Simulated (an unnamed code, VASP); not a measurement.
# Cross-check of CuO (Tenorite) between VASP and the unnamed code, part 2 of 3

One calculation is typed for both programs; each brings its own data sets and cutoff. How far apart do they land?

VASP 6.6.1 and the unnamed code.

So far: Starting point; VASP: single point, PBEsol.

**3. The unnamed code: single point, PBEsol**

Level of this step: the unnamed code beside VASP: Kohn-Sham DFT, plane waves, PBEsol (unnamed code).

The unnamed code runs on its default PAW (the set named soft_2) files.

The same cell, functional, mesh and smearing now go to the unnamed code, which takes its cutoff from its data sets.

The input, input.yaml:

```yaml
crystal:
  lattice:
    - [2.34165, -1.7104, 0.0]
    - [2.34165, 1.7104, 0.0]
    - [-0.8525105176, 0.0, 5.0580599223]
  atoms:
    - { symbol: Cu, position: [0.5, 0.0, 0.5], spin: 0.6 }
    - { symbol: Cu, position: [0.0, 0.5, 0.0], spin: -0.6 }
    - { symbol: O, position: [0.4179, 0.5821, 0.75] }
    - { symbol: O, position: [0.5821, 0.4179, 0.25] }
hamiltonian:
  xc: pbesol
  pseudopotentials: { kind: paw }
magnetization:
  spin_polarized: true
kpoints:
  mp_grid: { grid: [8, 8, 4] }
scf:
  occupations: { method: gaussian, width: 0.05 }
  n_extra_bands: 7
output:
  forces: true
  stress: true
  eigenvalues: true
```

Command:

```
$ dft run input.yaml --threads 2 --pin off --max-ram 4608MiB --backend cpu --events-out ev --progress --plain --runs-dir out
```

Numbers of over 12 decimals in the logs are rounded to 6 here.

What it wrote:

```text
scf.n_extra_bands = 7 over 25 filled bands (N_el = 50.0): the run solves 32 bands
Engine: dft, aarch64-unknown-linux-gnu
Pseudopotentials: kind: paw
Pseudopotential: Cu, paw, valence charge 19, recommended cutoff 420 eV (normal), Cu.paw
Pseudopotential: O, paw, valence charge 6, recommended cutoff 420 eV (normal), O.paw
Functional definition: PBEsol
  exchange = pbesol_x
  correlation = pbesol_c
Crystal: 4 atoms, lattice volume = 40.517 Å³
Basis set: ecut = 420 eV, 787 PW (Γ), exchange–correlation on 40×40×72 points (8 copies of the dense FFT grid, shifted against one another)
Bands: 32, of which v1, the nominal top of the filled ones, is band 25 counted from 1 (24 counted from 0)
Symmetry: 2 space group operations
Space group: P-1 (ITA 2), of the structure as read, at distance tolerance 3.4e-5 Å
Magnetic group: BNS 15.89 (UNI 96), of the structure as read, at distance tolerance 3.4e-5 Å
k-points: 132 of 256
Non-local potential: Cu, projectors of the file, l = 0: 3, l = 1: 2, l = 2: 3, l = 3: 1
Non-local potential: O, projectors of the file, l = 0: 2, l = 1: 2, l = 2: 1
PAW form: soft (Blöchl's): semilocal exchange-correlation on the pseudo side does not see the compensation charge
PAW frozen core: Cu, regenerated for the run's functional, and the local potential with it (the file was generated under x = pbe(κ = 0.804, μ = 0.219515), c = pbe(β = 0.066725))
PAW frozen core: O, regenerated for the run's functional, and the local potential with it (the file was generated under x = pbe(κ = 0.804, μ = 0.219515), c = pbe(β = 0.066725))
PAW one-centre angular grid: Cu, 590 points (default); XC on 64 Gauss nodes
PAW one-centre angular grid: O, 110 points (default); XC on 64 Gauss nodes
Initial density: superposition of atomic densities (chi_scale 0.1, normalization cell, long waves kept (reshape's long-wave potential 0.00 eV rms))
Starting moments: Σ|m| = 1.2 μB on 2 of 4 sites
Starting magnetic order: altermagnet, d-wave, bulk spin-momentum locking; spin-degenerate plane through Γ normal to [1 -1 0] of the run's lattice
Initial wavefunctions: pseudopotential atomic-orbital guess
Functional: x = pbesol(κ = 0.804, μ = 0.123457), c = pbesol(β = 0.046)
iter 1 solved again at ethr=9.91e-4 eV; its pass at ethr=3.10e-3 eV (dr2=4.96e-1 eV) is discarded
SCF iter   1: F=—  HF=-14296.113393 eV  |F-HF|=—  |Δ(HF+E_count)|=         —  Δρ=5.55e-2 (↑5.55e-2 ↓5.55e-2)  dr2=4.99e-1  dr2_m=7.70e-1  M=0.000 μB ∫|m|=0.402 μB  β_m=0.30  ethr=9.91e-4  ⟨swp⟩=1.7  Hψ=40527  notcnv=0
preconditioner: auto → Kerker (q_TF=auto, 2.826 Å⁻¹)  [metal: Δε(μ)=0.008 eV  Ē_g=13.213 eV  σ=0.050 eV  W_gap=0.09  n_scr=20 (ndim 8)  ℏωp=34.0 eV  f_vac=0.000  D(μ)=2.40/eV (n_scr^D=26)]
spin=Collinear: Kerker preconditioning applied to the charge; magnetization (m = ρ↑ − ρ↓) channel mixes plain (no charge-response kernel on spin).
SCF iter   2: F=—  HF=-14296.208653 eV  |F-HF|=—  |Δ(HF+E_count)|=   9.53e-2  Δρ=3.93e-2 (↑3.93e-2 ↓3.93e-2)  dr2=2.18e-1  dr2_m=3.74e-1  M=0.000 μB ∫|m|=0.413 μB  β_m=0.30  ethr=9.91e-4  ⟨swp⟩=2.0  Hψ=10294  notcnv=0
SCF iter   3: F=—  HF=-14296.317976 eV  |F-HF|=—  |Δ(HF+E_count)|=   1.09e-1  Δρ=2.74e-2 (↑2.74e-2 ↓2.74e-2)  dr2=9.66e-2  dr2_m=2.00e-1  M=0.000 μB ∫|m|=0.400 μB  β_m=0.30  ethr=4.35e-4  ⟨swp⟩=3.0  Hψ=15422  notcnv=0  defer=490
SCF iter   4: F=—  HF=-14296.394038 eV  |F-HF|=—  |Δ(HF+E_count)|=   7.61e-2  Δρ=1.77e-2 (↑1.77e-2 ↓1.77e-2)  dr2=2.98e-2  dr2_m=1.07e-1  M=0.000 μB ∫|m|=0.389 μB  β_m=0.30  ethr=1.93e-4  ⟨swp⟩=2.0  Hψ=12516  notcnv=0  defer=490
SCF iter   5: F=—  HF=-14296.393638 eV  |F-HF|=—  |Δ(HF+E_count)|=   4.00e-4  Δρ=1.34e-2 (↑1.34e-2 ↓1.34e-2)  dr2=6.04e-3  dr2_m=6.49e-2  M=0.000 μB ∫|m|=0.367 μB  β_m=0.30  ethr=5.96e-5  ⟨swp⟩=1.8  Hψ=8264  notcnv=0  defer=490
SCF iter   6: F=—  HF=-14296.396562 eV  |F-HF|=—  |Δ(HF+E_count)|=   2.92e-3  Δρ=1.06e-2 (↑1.06e-2 ↓1.06e-2)  dr2=7.54e-4  dr2_m=4.16e-2  M=0.000 μB ∫|m|=0.344 μB  β_m=0.30  ethr=1.21e-5  ⟨swp⟩=2.0  Hψ=13318  notcnv=0  defer=490
SCF iter   7: F=—  HF=-14296.399514 eV  |F-HF|=—  |Δ(HF+E_count)|=   2.95e-3  Δρ=8.50e-3 (↑8.49e-3 ↓8.50e-3)  dr2=1.39e-3  dr2_m=2.62e-2  M=-0.000 μB ∫|m|=0.327 μB  β_m=0.30  ethr=1.51e-6  ⟨swp⟩=2.6  Hψ=13645  notcnv=0  defer=488
SCF iter   8: F=—  HF=-14296.400775 eV  |F-HF|=—  |Δ(HF+E_count)|=   1.26e-3  Δρ=6.71e-3 (↑6.71e-3 ↓6.55e-3)  dr2=3.84e-4  dr2_m=1.62e-2  M=0.000 μB ∫|m|=0.314 μB  β_m=0.30  ethr=1.51e-6  ⟨swp⟩=2.0  Hψ=11897  notcnv=0  defer=488
Mixer restart at iter 8: flushing history
spin-set hold released at iteration 8 (site moments contracting): the magnetisation degrees of freedom join the quasi-Newton model from the next iteration; the mixer history was flushed
[...]
SCF iter  13: F=—  HF=-14296.405277 eV  |F-HF|=—  |Δ(HF+E_count)|=   5.22e-4  Δρ=8.29e-4 (↑6.13e-4 ↓8.29e-4)  dr2=2.09e-5  dr2_m=1.91e-4  M=0.000 μB ∫|m|=0.147 μB  β_m=0.42  ethr=1.69e-7  ⟨swp⟩=2.0  Hψ=14701  notcnv=0  defer=488
SCF iter  14: F=—  HF=-14296.405716 eV  |F-HF|=—  |Δ(HF+E_count)|=   4.39e-4  Δρ=4.14e-4 (↑4.09e-4 ↓4.14e-4)  dr2=6.84e-6  dr2_m=5.98e-5  M=0.000 μB ∫|m|=0.098 μB  β_m=0.82  ethr=4.19e-8  ⟨swp⟩=2.0  Hψ=14630  notcnv=0  defer=488
SCF iter  15: F=—  HF=-14296.406001 eV  |F-HF|=—  |Δ(HF+E_count)|=   2.85e-4  Δρ=2.88e-4 (↑2.88e-4 ↓2.57e-4)  dr2=3.44e-5  dr2_m=1.44e-5  M=0.000 μB ∫|m|=0.036 μB  β_m=0.91  ethr=1.37e-8  ⟨swp⟩=3.2  Hψ=17763  notcnv=0  defer=488
SCF iter  16: F=—  HF=-14296.406038 eV  |F-HF|=—  |Δ(HF+E_count)|=   3.61e-5  Δρ=8.06e-5 (↑7.85e-5 ↓8.06e-5)  dr2=8.08e-6  dr2_m=1.64e-7  M=0.000 μB ∫|m|=0.004 μB  β_m=0.90  ethr=1.37e-8  ⟨swp⟩=2.0  Hψ=14853  notcnv=0  defer=486
SCF iter  17: F=—  HF=-14296.406037 eV  |F-HF|=—  |Δ(HF+E_count)|=   7.42e-7  Δρ=1.35e-5 (↑1.35e-5 ↓1.35e-5)  dr2=1.32e-7  dr2_m=1.66e-8  M=0.000 μB ∫|m|=0.000 μB  β_m=0.95  ethr=1.37e-8  ⟨swp⟩=2.0  Hψ=10786  notcnv=0  defer=486
SCF iter  18: F=—  HF=-14296.406037 eV  |F-HF|=—  |Δ(HF+E_count)|=   6.20e-8  Δρ=8.25e-6 (↑6.80e-6 ↓8.25e-6)  dr2=3.56e-8  dr2_m=6.76e-9  M=0.000 μB ∫|m|=0.001 μB  β_m=0.98  ethr=2.00e-10  ⟨swp⟩=7.2  Hψ=29002  notcnv=0
SCF iter  19: F=—  HF=-14296.406037 eV  |F-HF|=—  |Δ(HF+E_count)|=   1.12e-8  Δρ=5.01e-6 (↑5.01e-6 ↓4.15e-6)  dr2=2.43e-8  dr2_m=2.15e-10  M=0.000 μB ∫|m|=0.000 μB  β_m=0.99  ethr=7.13e-11  ⟨swp⟩=3.3  Hψ=23744  notcnv=0
SCF iter  20: F=—  HF=-14296.406037 eV  |F-HF|=—  |Δ(HF+E_count)|=  9.31e-10  Δρ=3.31e-6 (↑3.31e-6 ↓2.14e-6)  dr2=9.06e-9  dr2_m=2.20e-10  M=0.000 μB ∫|m|=0.000 μB  β_m=0.92  ethr=4.87e-11  ⟨swp⟩=3.1  Hψ=21393  notcnv=0
SCF iter  21: F=—  HF=-14296.406037 eV  |F-HF|=—  |Δ(HF+E_count)|=  1.18e-10  Δρ=9.77e-7 (↑7.48e-7 ↓9.77e-7)  dr2=7.53e-10  dr2_m=6.90e-11  M=0.000 μB ∫|m|=0.000 μB  β_m=0.96  ethr=1.81e-11  ⟨swp⟩=2.7  Hψ=17370  notcnv=0
SCF iter  22: F=-14296.406037 eV  HF=-14296.406037 eV  |F-HF|=2.73e-11  |Δ(HF+E_count)|=  2.73e-11  Δρ=4.82e-7 (↑2.40e-7 ↓4.82e-7)  dr2=7.38e-11  dr2_m=3.18e-11  M=0.000 μB ∫|m|=0.000 μB  ethr=1.51e-12  ⟨swp⟩=2.0  Hψ=16114  notcnv=0
SCF 1 converged in 22 iterations: F = -14296.406037 eV  dr2 = 7.38e-11
  greatest PAW one-centre occupation: 1.000 electrons in one spin orbital (limit 2), on the Cu atom at site 1 (counted from 0), in its partial waves of l = 0
WARN: the starting moments were not kept: the SCF closed with an absolute magnetisation of 3.2e-5 μB, where they sum to 1.2 μB in size (2 sites). That is at most 0.1 of that sum. Measured as dr2_m measures the in/out step, that magnetisation stands 1.1e-9 eV from none, at or under the dr2_threshold of 1.0e-7 eV: it is no larger than a step whose dr2_m would equal this threshold. The system may hold no moment; this SC [...]
SCF converged after 22 iterations
Magnetization: 0.0000 μB (25.0000 up, 25.0000 down)
Absolute magnetization: 0.0000 μB (∫|ρ↑−ρ↓|, with the PAW one-centre terms)
Spin contamination: 0.0000 ħ² per cell (⟨S²⟩ above its minimum at these occupations)
Per-site moments (μB) at R_I (Å): [(-5.468312973460766e-6, 0.804828), (1.659503833476348e-5, 0.804828), (3.0471703684262104e-6, 0.804828), (3.047170368420873e-6, 0.804828)]
Free energy (F): -14296.406037 eV
Harris-Foulkes:  -14296.406037 eV  (|F-HF|=2.73e-11)
Internal energy: -14296.403066 eV  (E = F + TS)
E sigma→0 (E₀):  -14296.404551 eV
Entropy (-TS):   -0.002971 eV (-0.743 meV/atom)
Fermi energy:    12.105420 eV
--- Per-component energies (eV) ---
  E_band       = -858.546116
  E_kinetic    = 941.458263
  E_local      = -9655.677056  (includes V_loc(G=0)·N_el)
  E_nonlocal   = 883.177932
  E_hartree    = 4176.070982
  E_xc         = -320.543076
  E_vxc        = -413.577180  (∫ρ·V_xc dr)
  E_paw        = -3555.240761  (= ΣΔE_a)
  E_vpaw       = -966.074852  (= ΣTr[D̂ρ^β])
  E_aug_tail   = 0.005490  (compensation charges beyond the density's cutoff)
  E_ewald      = -6766.137821
  E_core_change = 0.482980  (= ΣΔE_core)
  E_smearing   = -0.002971  (= −TS)
  E_closure    = -0.000000  (closes the sum)
  Σ components = -14296.406037   (vs F -14296.406037, Δ=0.00e0)
--- Forces (eV/Å), atoms counted from 1 ---
  atom   1  Cu     0.00000000     0.00000000     0.00000000
  atom   2  Cu     0.00000000     0.00000000     0.00000000
  atom   3  O     -0.00000015    -0.37710613     0.00000093
  atom   4  O      0.00000015     0.37710613    -0.00000093
  max |Σ_I F_I| component: 0.00e0 eV/Å
--- Stress (GPa, compression-positive) ---
       -3.158369       0.000002      -0.465135
        0.000002      -0.149611       0.000001
       -0.465134       0.000000      -4.741993
  P = ⅓ Tr σ = -2.6833 GPa (-26.833 kbar)
--- Band table (eV; the first three rows and the last of 264) ---
  k-point 0 ↑: bands = [... 21 lower, 9.8954, 9.9520, 10.4580, 12.3045, 13.0392, 13.7276, 17.9510, 20.1687, ... 3 higher]
  k-point 1 ↑: bands = [... 21 lower, 10.0761, 10.3096, 10.3134, 12.2521, 12.8007, 14.5159, 17.2135, 21.3390, ... 3 higher]
  k-point 2 ↑: bands = [... 21 lower, 9.8836, 10.5887, 10.5887, 12.3324, 12.3324, 15.9367, 15.9367, 23.6207, ... 3 higher]
  k-point 131 ↓: bands = [... 21 lower, 10.4534, 10.8062, 10.8062, 11.6709, 11.6709, 17.1727, 17.1727, 20.9933, ... 3 higher]
```

It took 36 s on 2 threads of Arm Neoverse N1, shared host; peak memory 0.49 GiB.

The run ends at a pressure of -2.68 GPa, with forces up to 0.38 eV/Å.

**4. Differences**

Known differences besides the PAW data sets themselves: the data sets hold 50 valence electrons in the unnamed code (default PAW (the set named soft_2) files) and 34 in VASP; the cutoff is 420 eV in the unnamed code and 520 eV in VASP; the unnamed code makes its cores anew for this functional, VASP keeps those of its PBE data sets. Total energies have different zeros and are not compared.

The two programs side by side:

```csv
quantity,unnamed code,VASP,difference
pressure (GPa),-2.68,-2.06,-0.62
```

Forces (eV/Å; atoms numbered as in POSCAR):

```csv
atom,"unnamed code x, y, z","VASP x, y, z"
Cu1,"0.000, 0.000, 0.000","0.000, 0.000, 0.000"
Cu2,"0.000, 0.000, 0.000","0.000, 0.000, 0.000"
O3,"0.000, -0.377, 0.000","0.000, -0.336, 0.000"
O4,"0.000, 0.377, 0.000","0.000, 0.336, 0.000"
```

The forces differ by 17 meV/Å r.m.s., which is 12.2 % of the r.m.s. force of 0.14 eV/Å (both taken over all components). The unnamed code's pressure holds a Pulay correction of 0.76 GPa; VASP's holds none.

**5. Further runs**

The difference is large enough to ask for its cause, so further runs change the set-up of one program at a time, as the table lists.

```csv
run,r.m.s. force difference (meV/Å)
as above,17
"cores kept as stored, as VASP does, whose cores stay as stored",16
norm-conserving potentials (cutoff 1252 eV),22
```

Wall times of the further runs, in the table's order: the unnamed code 41 s and the unnamed code 1.9 min, on 2 threads of Arm Neoverse N1, shared host.

**6. VASP: relaxation, LDA**

This run makes the geometry at which the two programs are then compared. The cell compared in this pair holds 40.60 Å³, against 40.52 Å³ for the pair before.

The input, INCAR:

```
SYSTEM = CuO
PREC = Accurate
ENCUT = 520
EDIFF = 1E-06
NELM = 100
ISMEAR = 0
SIGMA = 0.05
LREAL = .FALSE.
ALGO = Normal
GGA = CA
NBANDS = 25
ISPIN = 2
MAGMOM = 0.6 -0.6 0 0
LASPH = .TRUE.
LMAXMIX = 4
LORBIT = 11
LWAVE = .FALSE.
LCHARG = .FALSE.
KPAR = 8
IBRION = 2
NSW = 30
ISIF = 4
EDIFFG = -0.01
```

The input, POSCAR:

```
CuO
1.0
    2.0272607320     -1.9835563823      0.1556195527
    2.0272607320      1.9835563823      0.1556195527
   -0.3860716954      0.0000000000      5.0187713512
Cu O
2 2
Direct
    0.5000000000      0.0000000000      0.5000000000
    0.0000000000      0.5000000000      0.0000000000
    0.4997904630      0.5002095370      0.7500000000
    0.5002095370      0.4997904630      0.2500000000
```

The input, KPOINTS:

```
Automatic mesh
0
Gamma
12 12 8
0 0 0
```

PAW data sets: Cu and O (LDA family, release 64).

Command:

```
$ mpirun -np 8 vasp_std
```

What it wrote:

```text
[banner, memory and clock lines left out]
running    8 mpi-ranks, on    1 nodes
[...]
[... a notice as in an earlier step ...]

 LDA part: xc-table for (Slater(with rela. corr.)+CA(PZ))
 , standard interpolation
 POSCAR, INCAR and KPOINTS ok, starting setup
[...]
entering main loop
       N       E                     dE             d eps       ncg     rms          rms(c)
DAV:   1     0.293579456331E+03    0.29358E+03   -0.16423E+04 34160   0.220E+03
DAV:   2     0.795865978287E+01   -0.28562E+03   -0.26282E+03 32396   0.398E+02
DAV:   3    -0.282388315650E+02   -0.36197E+02   -0.34319E+02 40392   0.159E+02
DAV:   4    -0.294620177670E+02   -0.12232E+01   -0.12171E+01 40324   0.311E+01
[...]
DAV:  13    -0.233179245513E+02    0.25901E-04   -0.84648E-05 56705   0.200E-01    0.151E-02
DAV:  14    -0.233179259106E+02   -0.13594E-05   -0.25655E-05 46456   0.493E-02    0.822E-03
DAV:  15    -0.233179250057E+02    0.90496E-06   -0.44372E-07 18039   0.152E-02
   1 F= -.23317925E+02 E0= -.23316100E+02  d E =-.233179E+02  mag=    -0.0000
[... from here on, the cycles between the ionic steps are left out ...]
   2 F= -.23318494E+02 E0= -.23316698E+02  d E =-.568960E-03  mag=     0.0000
   3 F= -.23318529E+02 E0= -.23316788E+02  d E =-.604207E-03  mag=     0.0000
   4 F= -.23318678E+02 E0= -.23316911E+02  d E =-.753353E-03  mag=    -0.0000
[...]
reached required accuracy - stopping structural energy minimisation
```

Hardware: 8 MPI ranks of AMD EPYC 7R43 (Zen 3), shared host.

From OUTCAR (step 6):

```text
  Total        0.7061930      0.7549389      0.7248907      0.0000000      0.0000000      0.0041549
  in kB       27.8673341     29.7909150     28.6051712      0.0000000      0.0000000      0.1639560
  external PRESSURE =      28.7544734 kB  Pullay stress =       0.0000000 kB

 POSITION                                       TOTAL-FORCE (eV/Angst)
 -----------------------------------------------------------------------------------
      0.81597     -0.99001      2.59889         0.000000      0.000000     -0.000000
      1.01054      0.99001      0.07733         0.000000      0.000000     -0.000000
      1.72923      0.00044      3.93700         0.000000      0.001782     -0.000000
      1.92379     -0.00044      1.41544        -0.000000     -0.001782      0.000000
 -----------------------------------------------------------------------------------
    total drift:                                0.000000      0.000000     -0.000000

  FREE ENERGIE OF THE ION-ELECTRON SYSTEM (eV)
  ---------------------------------------------------
  free  energy   TOTEN  =       -23.3186783589 eV

  energy  without entropy=      -23.3151434934  energy(sigma->0) =      -23.31691093

 reached required accuracy - stopping structural energy minimisation

 magnetization (x)
# of ion       s       p       d       tot
------------------------------------------
    1        0.000   0.000   0.000   0.000
    2       -0.000  -0.000  -0.000  -0.000
    3        0.000   0.000   0.000   0.000
    4        0.000   0.000   0.000   0.000
--------------------------------------------------
tot          0.000   0.000   0.000   0.000

[... 3 further parts left out ...]
[key lines of the parts left out:]
E-fermi :   5.7171
```

The run keeps the 4 symmetry operations of its start, so it cannot find a distortion of lower symmetry.

**7. The unnamed code: single point, LDA**

The same cell, functional (in two slightly different forms), mesh and smearing now go to the unnamed code, which takes its cutoff from its data sets.

The structure compared here is the end of the VASP relaxation.

input.yaml, the sections that differ from step 3:

```yaml
crystal:
  lattice:
    - [2.02107644, -1.98002009, 0.154662]
    - [2.02107644, 1.98002009, 0.154662]
    - [-0.38913398, 0.0, 5.04312085]
  atoms:
    - { symbol: Cu, position: [0.5, 0.0, 0.5], spin: 0.6 }
    - { symbol: Cu, position: [0.0, 0.5, 0.0], spin: -0.6 }
    - { symbol: O, position: [0.49988938, 0.50011062, 0.75] }
    - { symbol: O, position: [0.50011062, 0.49988938, 0.25] }
hamiltonian:
  xc: lda
  pseudopotentials: { kind: paw }
kpoints:
  mp_grid: { grid: [12, 12, 8] }
# magnetization, scf, output: as in step 3
```

Command:

```
$ dft run input.yaml --threads 2 --pin off --max-ram 4608MiB --backend cpu --events-out ev --progress --plain --runs-dir out
```

What it wrote:

```text
[...]
Crystal: 4 atoms, lattice volume = 40.601 Å³
Basis set: ecut = 420 eV, 805 PW (Γ)
Bands: 32, of which v1, the nominal top of the filled ones, is band 25 counted from 1 (24 counted from 0)
Symmetry: 2 space group operations
[...]
k-points: 580 of 1152
[...]
Starting moments: Σ|m| = 1.2 μB on 2 of 4 sites
[...]
k-point 1 ↑: bands = [... 21 lower, 9.5644, 9.5867, 9.8849, 12.7032, 12.7620, 13.9492, 17.7988, 20.1901, ... 3 higher]
  k-point 2 ↑: bands = [... 21 lower, 9.7783, 9.9012, 9.9266, 12.4994, 12.5508, 14.4714, 17.1201, 21.2636, ... 3 higher]
  k-point 579 ↓: bands = [... 21 lower, 9.9211, 10.5749, 10.5749, 11.6136, 11.6136, 15.8099, 15.8099, 23.1512, ... 3 higher]
[key lines of the parts left out:]
SCF converged after 19 iterations
Magnetization: 0.0000 μB (25.0000 up, 25.0000 down)
Free energy (F): -14219.336050 eV
Fermi energy:    12.108788 eV
P = ⅓ Tr σ = 1.6350 GPa (16.350 kbar)
```

Wall time 2.3 min (2 threads); peak memory 1.1 GiB.

The run ends at a pressure of 1.64 GPa, with forces up to 0.0018 eV/Å.

**8. Side by side**

What differs besides the data sets and the points named for the pairs above, as far as they apply: the two LDA forms differ slightly; the unnamed code makes its cores anew for this functional, VASP keeps those of its LDA data sets. Total energies have different zeros and are not compared.

The two programs side by side:

```csv
quantity,unnamed code,VASP,difference
pressure (GPa),1.64,2.88,-1.24
```

The unnamed code's pressure holds a Pulay correction of 0.91 GPa; VASP's holds none.

**9. Further runs**

The difference is large enough to ask for its cause, so further runs change the set-up of one program at a time, as the table lists.

```csv
run,difference in pressure (GPa)
as above,-1.2
"cores kept as stored, as VASP does, whose cores stay as stored",-1.1
The unnamed code's larger PAW set (cutoff 1050 eV),-0.97
norm-conserving potentials (cutoff 1252 eV),-1.3
```

Wall times of the further runs, in the table's order: the unnamed code 2 min, the unnamed code 9.3 min and the unnamed code 7 min, on 2 threads of Arm Neoverse N1, shared host.

(Part 2 of 3 ends here.)

[Lines on the potential files, build, host, timing and source positions are cut from VASP's logs without a mark.]

[Logs are printed without paths, hosts, clocks, repeated set-up lines and the standing remarks that a program may print on its own settings, such as how far it seeks lower states.]

[Hosts, paths, dates, database ids (printed as entryN), source tags and the programs' standing remarks are cut or masked in the printed files.]
